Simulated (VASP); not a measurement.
A run of VASP 6.6.1 is set up as follows.

File INCAR:

```
PREC = Accurate
ENCUT = 600
EDIFF = 1E-6
ISMEAR = -1
SIGMA = 0.05
LREAL = False
LASPH = True
NELM = 80
ALGO = Normal
ISIF = 3
LWAVE = False
LCHARG = False
METAGGA = R2SCAN
LMIXTAU = True
IBRION = 2
NSW = 40
EDIFFG = -0.01
```

The input KPOINTS:

```
Automatic mesh
0
Gamma
  8 8 8
```

The input POSCAR:

```
TiRh
1.0
    2.9880000000      0.0000000000      0.0000000000
    0.0000000000      2.9880000000      0.0000000000
    0.0000000000      0.0000000000      3.3500000000
Rh Ti
1 1
Direct
    0.0000000000      0.0000000000      0.0000000000
    0.5000000000      0.5000000000      0.5000000000
```

Potentials or basis: VASP PAW PBE potentials, release 64 (Rh_pv, Ti_sv).

The run is started by

```bash
$ cat potpaw_PBE.64/Rh_pv/POTCAR potpaw_PBE.64/Ti_sv/POTCAR > POTCAR
$ mpirun -np 1 vasp_std > vasp.out
```

(1) Estimate the space group after relaxing (to 0.05 Å).

(2) Estimate the relaxed volume.

Answers

(1) P4/mmm (No. 123).

(2) 14.79 Å³/atom.

Caveat: the PAW data sets were made with another functional, which shifts forces and pressure a little.

Time and hardware: the r2SCAN cell relaxation behind this (2 atoms in its input) took 5.6 min of wall time on one MPI rank of Intel Xeon 6975P-C (Granite Rapids). The host was shared, so the time is rough.
